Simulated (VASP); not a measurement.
# LuHg in VASP: further runs, part 2 of 2

VASP 6.6.1. Earlier steps stand in the parts before.

### Step 3. Electric field gradients, LDA (equal xx and yy strain of -2 %)

Input file INCAR:

```
SYSTEM = LuHg
  PREC = Accurate
  ENCUT = 520
  EDIFF = 1E-8
  ISMEAR = -1
  SIGMA = 0.05
  LREAL = .FALSE.
  LASPH = .TRUE.
  NELM = 100
  ALGO = Normal
  ISIF = 2
  LWAVE = .FALSE.
  LCHARG = .FALSE.
  GGA = CA
  LEFG = .TRUE.
  NBANDS = 26
```

Input file KPOINTS:

```
regular mesh
0
G
  10 10 10
  0 0 0
```

Input file POSCAR:

```
LuHg
1.0
    3.5348600000      0.0000000000      0.0000000000
    0.0000000000      3.5348600000      0.0000000000
    0.0000000000      0.0000000000      3.6070000000
Lu Hg
1 1
Direct
    0.5000000000      0.5000000000      0.5000000000
    0.0000000000      0.0000000000      0.0000000000
```

Potentials or basis: VASP PAW PBE potentials, release 64 (Lu, Hg).

Command:

```sh
> cat potpaw_PBE.64/Lu/POTCAR potpaw_PBE.64/Hg/POTCAR > POTCAR
> mpirun -np 1 vasp_std > vasp.out
```

OUTCAR:

```text
SYSTEM = LuHg
   PREC = Accurate
   ENCUT = 520
   EDIFF = 1E-8
   ISMEAR = -1
   LREAL = .FALSE.
   LASPH = .TRUE.
   NELM = 100
   ISIF = 2
   GGA = CA

 ion  position               nearest neighbor table
   1  0.500  0.500  0.500-   2 3.08   2 3.08   2 3.08   2 3.08   2 3.08   2 3.08   2 3.08   2 3.08

   2  0.000  0.000  0.000-   1 3.08   1 3.08   1 3.08   1 3.08   1 3.08   1 3.08   1 3.08   1 3.08

  LATTYP: Found a simple tetragonal cell.
 ALAT       =     3.5348600000
 C/A-ratio  =     1.0204081633

  Lattice vectors:

 A1 = (   3.5348600000,   0.0000000000,   0.0000000000)
 A2 = (   0.0000000000,   3.5348600000,   0.0000000000)
 A3 = (   0.0000000000,   0.0000000000,   3.6070000000)

Analysis of symmetry for initial positions (statically):
=====================================================================
 Subroutine PRICEL returns:
 Original cell was already a primitive cell.

 Routine SETGRP: Setting up the symmetry group for a
 simple tetragonal supercell.

 Subroutine GETGRP returns: Found 16 space group operations
 (whereof 16 operations were pure point group operations)
 out of a pool of 16 trial point group operations.

The static configuration has the point symmetry D_4h.

Analysis of symmetry for dynamics (positions and initial velocities):
=====================================================================
 Subroutine PRICEL returns:
 Original cell was already a primitive cell.

 Routine SETGRP: Setting up the symmetry group for a
 simple tetragonal supercell.

 Subroutine GETGRP returns: Found 16 space group operations
 (whereof 16 operations were pure point group operations)
 out of a pool of 16 trial point group operations.

The dynamic configuration has the point symmetry D_4h.

 Subroutine INISYM returns: Found 16 space group operations
 (whereof 16 operations are pure point group operations),
 and found     1 'primitive' translations

----------------------------------------------------------------------------------------

                                     Primitive cell

  volume of cell :      45.0703

  direct lattice vectors                    reciprocal lattice vectors
     3.534860000  0.000000000  0.000000000     0.282896635  0.000000000  0.000000000
     0.000000000  3.534860000  0.000000000     0.000000000  0.282896635  0.000000000
     0.000000000  0.000000000  3.607000000     0.000000000  0.000000000  0.277238703

  length of vectors
     3.534860000  3.534860000  3.607000000     0.282896635  0.282896635  0.277238703

  position of ions in fractional coordinates (direct lattice)
     0.500000000  0.500000000  0.500000000
     0.000000000  0.000000000  0.000000000

  ion indices of the primitive-cell ions
   primitive index   ion index
                 1           1
                 2           2

----------------------------------------------------------------------------------------

 KPOINTS: regular mesh

[... 72 lines left out ...]
   NFREE  =      0    steps in history (QN), initial steepest desc. (CG)
   ISIF   =      2    stress and relaxation
   ISYM   =      2    0-nonsym 1-usesym 2-fastsym
   POTIM  = 0.5000    time-step for ionic-motion
   TEBEG  =    0.0;   TEEND  =   0.0 temperature during run
   PSTRESS=    0.0 pullay stress
   NELECT =      37.0000    total number of electrons
   NUPDOWN=      -1.0000    fix difference up-down
   EMIN   =  10.00;   EMAX   =-10.00  energy-range for DOS
   EFERMI =   0.00;   METHOD = LEGACY
   ISMEAR =    -1;   SIGMA  =   0.05  broadening in eV -4-tet -1-fermi 0-gaus
   EFERMI_NEDOS =   21; number of points for ismear=-14 and -15
   IALGO  =     38    algorithm
   IMIX   =      4    mixing-type and parameters
     AMIX     =   0.40;   BMIX     =  1.00
     AMIX_MAG =   1.60;   BMIX_MAG =  1.00
  volume/ion in A,a.u.               =      22.54       152.07
  Fermi-wavevector in a.u.,A,eV,Ry     =   1.532893  2.896748 31.970444  2.349761
  Thomas-Fermi vector in A             =   2.640036
   LORBIT       =      0    0 simple, 1 ext, 2 COOP (PROOUT), +10 PAW based schemes
   GGA     = CA    functional components
   LHFCALC =     F    Hartree Fock is set to
   AEXX    =    0.0000 exact exchange contribution
   IVDW    =     0    specifies the selected vdW correction
   LEPSILON=     F    determine dielectric tensor
   LRPA    =     F    only Hartree local field effects (RPA)
 non-spin polarized calculation
  energy-cutoff  :      520.00
  volume of cell :       45.07
 maximum number of plane-waves:      1241
 NGX is ok and might be reduce to    28
   NGX = 13   NGY = 13   NGZ = 13

 number of electron      37.0000006 magnetization

 Free energy of the ion-electron system (eV)
  ---------------------------------------------------
  ext. energy  EPLUGINS =         0.00000000
  ---------------------------------------------------
  free energy    TOTEN  =        -7.31980785 eV

  energy without entropy =       -7.30755973  energy(sigma->0) =       -7.31368379

 E-fermi :   3.5903     XC(G=0): -11.9150

 val. band max:        3.5866509220   @ k =   0.5000   0.2000   0.2000
 cond. band min:       3.6045438717   @ k =   0.0000   0.0000   0.4000
 fundamental gap:      0.0178929497
 Fermi energy:         3.5902670418

 k-point     1 :       0.0000    0.0000    0.0000
  band No.  band energies     occupation
      1     -52.8859      2.00000
      2     -23.6797      2.00000
      3     -23.6596      2.00000
      4     -23.6596      2.00000
      5      -5.4602      2.00000
      6      -4.5890      2.00000
[... 685 lines left out ...]
     25      11.3123      0.00000
     26      14.4243      0.00000

 [... further k-points ...]

------------------------ aborting loop because EDIFF is reached ----------------------------------------

  FORCE on cell =-STRESS in cart. coord.  units (eV):
  Direction    XX          YY          ZZ          XY          YZ          ZX
  --------------------------------------------------------------------------------------
  -------------------------------------------------------------------------------------
  Total       -0.0215341     -0.0215341     -0.2745312      0.0000000      0.0000000      0.0000000
  in kB       -0.7655035     -0.7655035     -9.7591453      0.0000000      0.0000000      0.0000000
  external PRESSURE =      -3.7633841 kB  Pullay stress =       0.0000000 kB

 VOLUME and BASIS-vectors are now :
 -----------------------------------------------------------------------------
  energy-cutoff  :      520.00
  volume of cell :       45.07
      direct lattice vectors                 reciprocal lattice vectors
     3.534860000  0.000000000  0.000000000     0.282896635  0.000000000  0.000000000
     0.000000000  3.534860000  0.000000000     0.000000000  0.282896635  0.000000000
     0.000000000  0.000000000  3.607000000     0.000000000  0.000000000  0.277238703

 POSITION                                       TOTAL-FORCE (eV/Angst)
 -----------------------------------------------------------------------------------
      1.76743      1.76743      1.80350         0.000000      0.000000      0.000000
      0.00000      0.00000      0.00000         0.000000      0.000000      0.000000
 -----------------------------------------------------------------------------------
    total drift:                                0.000000      0.000000      0.000000

  FREE ENERGIE OF THE ION-ELECTRON SYSTEM (eV)
  ---------------------------------------------------
  free  energy   TOTEN  =        -7.3198078497 eV

  energy  without entropy=       -7.3075597287  energy(sigma->0) =       -7.31368379

 Electric field gradients (V/A^2)
---------------------------------------------------------------------
 ion       V_xx      V_yy      V_zz      V_xy      V_xz      V_yz
---------------------------------------------------------------------
   1       0.199     0.199    -0.398     0.000    -0.000     0.000
   2       4.621     4.621    -9.242     0.000     0.000     0.000
---------------------------------------------------------------------

 Electric field gradients after diagonalization (V/A^2)
 (convention: |V_zz| > |V_xx| > |V_yy|)
----------------------------------------------------------------------
 ion       V_xx      V_yy      V_zz     asymmetry (V_yy - V_xx)/ V_zz
----------------------------------------------------------------------
   1       0.199     0.199    -0.398       0.000
   2       4.621     4.621    -9.242       0.000
----------------------------------------------------------------------

           NMR quadrupolar parameters

 Cq : quadrupolar parameter    Cq=e*Q*V_zz/h
 eta: asymmetry parameters     (V_yy - V_xx)/ V_zz
 Q  : nuclear electric quadrupole moment in mb (millibarn)
----------------------------------------------------------------------
 ion       Cq(MHz)       eta       Q (mb)
----------------------------------------------------------------------
   1      -0.001       0.000       1.000
   2      -0.022       0.000       1.000
----------------------------------------------------------------------
```

OSZICAR:

```text
N       E                     dE             d eps       ncg     rms          rms(c)
DAV:   1     0.210843838663E+03    0.21084E+03   -0.15785E+04  8904   0.453E+03
DAV:   2     0.115796542179E+02   -0.19926E+03   -0.19134E+03  7296   0.516E+02
DAV:   3    -0.707090976320E+01   -0.18651E+02   -0.18286E+02  8612   0.108E+02
DAV:   4    -0.790260074705E+01   -0.83169E+00   -0.81954E+00  9048   0.171E+01
DAV:   5    -0.792447946968E+01   -0.21879E-01   -0.21847E-01  8392   0.266E+00    0.651E+00
DAV:   6    -0.737045508497E+01    0.55402E+00   -0.14925E+00  8798   0.126E+01    0.352E+00
DAV:   7    -0.733347826207E+01    0.36977E-01   -0.12272E-01  9216   0.444E+00    0.173E+00
DAV:   8    -0.731992189683E+01    0.13556E-01   -0.23170E-02  9862   0.125E+00    0.159E-01
DAV:   9    -0.731978266325E+01    0.13923E-03   -0.11978E-03  9498   0.639E-01    0.908E-02
DAV:  10    -0.731980700332E+01   -0.24340E-04   -0.12645E-04  9728   0.113E-01    0.228E-02
DAV:  11    -0.731980803835E+01   -0.10350E-05   -0.15549E-05  7456   0.294E-02    0.458E-03
DAV:  12    -0.731980782157E+01    0.21678E-06   -0.78384E-07  9430   0.138E-02    0.234E-03
DAV:  13    -0.731980784767E+01   -0.26099E-07   -0.21483E-07 10532   0.764E-03    0.564E-04
DAV:  14    -0.731980784968E+01   -0.20100E-08   -0.87971E-09  5146   0.992E-04
   1 F= -.73198078E+01 E0= -.73136838E+01  d E =-.122481E-01
```

stdout:

```text
POSCAR found type information on POSCAR LuHg
 POSCAR found :  2 types and       2 ions
 scaLAPACK will be used
 -----------------------------------------------------------------------------
|                                                                             |
|                                                                             |
|     You enforced a specific xc type in the INCAR file but a different       |
|     I HOPE YOU KNOW WHAT YOU ARE DOING!                                     |
|                                                                             |
 -----------------------------------------------------------------------------

 LDA part: xc-table for (Slater(with rela. corr.)+CA(PZ))
 , standard interpolation
 POSCAR, INCAR and KPOINTS ok, starting setup
 FFT: planning ... GRIDC
 FFT: planning ... GRID_SOFT
 FFT: planning ... GRID
 WAVECAR not read
 entering main loop
ion   1

ion   2
```

It took 64 s on 1 thread of Intel Xeon 6975P-C (Granite Rapids), shared host; peak memory 0.27 GiB.

What came out:

```
Free energy                             : -7.3198 eV
Pressure                                : -0.4 GPa
Band gap on the k mesh                  : zero (an odd number of electrons rules out a gap without spin polarisation)
Largest electric field gradient by atom : Lu -0.4; Hg -9.2 V/Å²
```

Electric field gradients, principal values (V/Å²):
```tsv
atom	least	middle	greatest (by size)
1 Lu	0.199	0.199	-0.398
2 Hg	4.621	4.621	-9.242
```

Caveat: the cell differs from its parent crystal (equal xx and yy strain of -2 %); without QUAD_EFG the Cq values of the log hold for a quadrupole moment of 1 mb, not for the nuclei; the PAW data sets were made with another functional, which shifts forces and pressure a little; spin-orbit coupling is left out, which moves the levels of the heavy elements.

The gap in the log of VASP goes by the Fermi energy; the results here count the filled bands.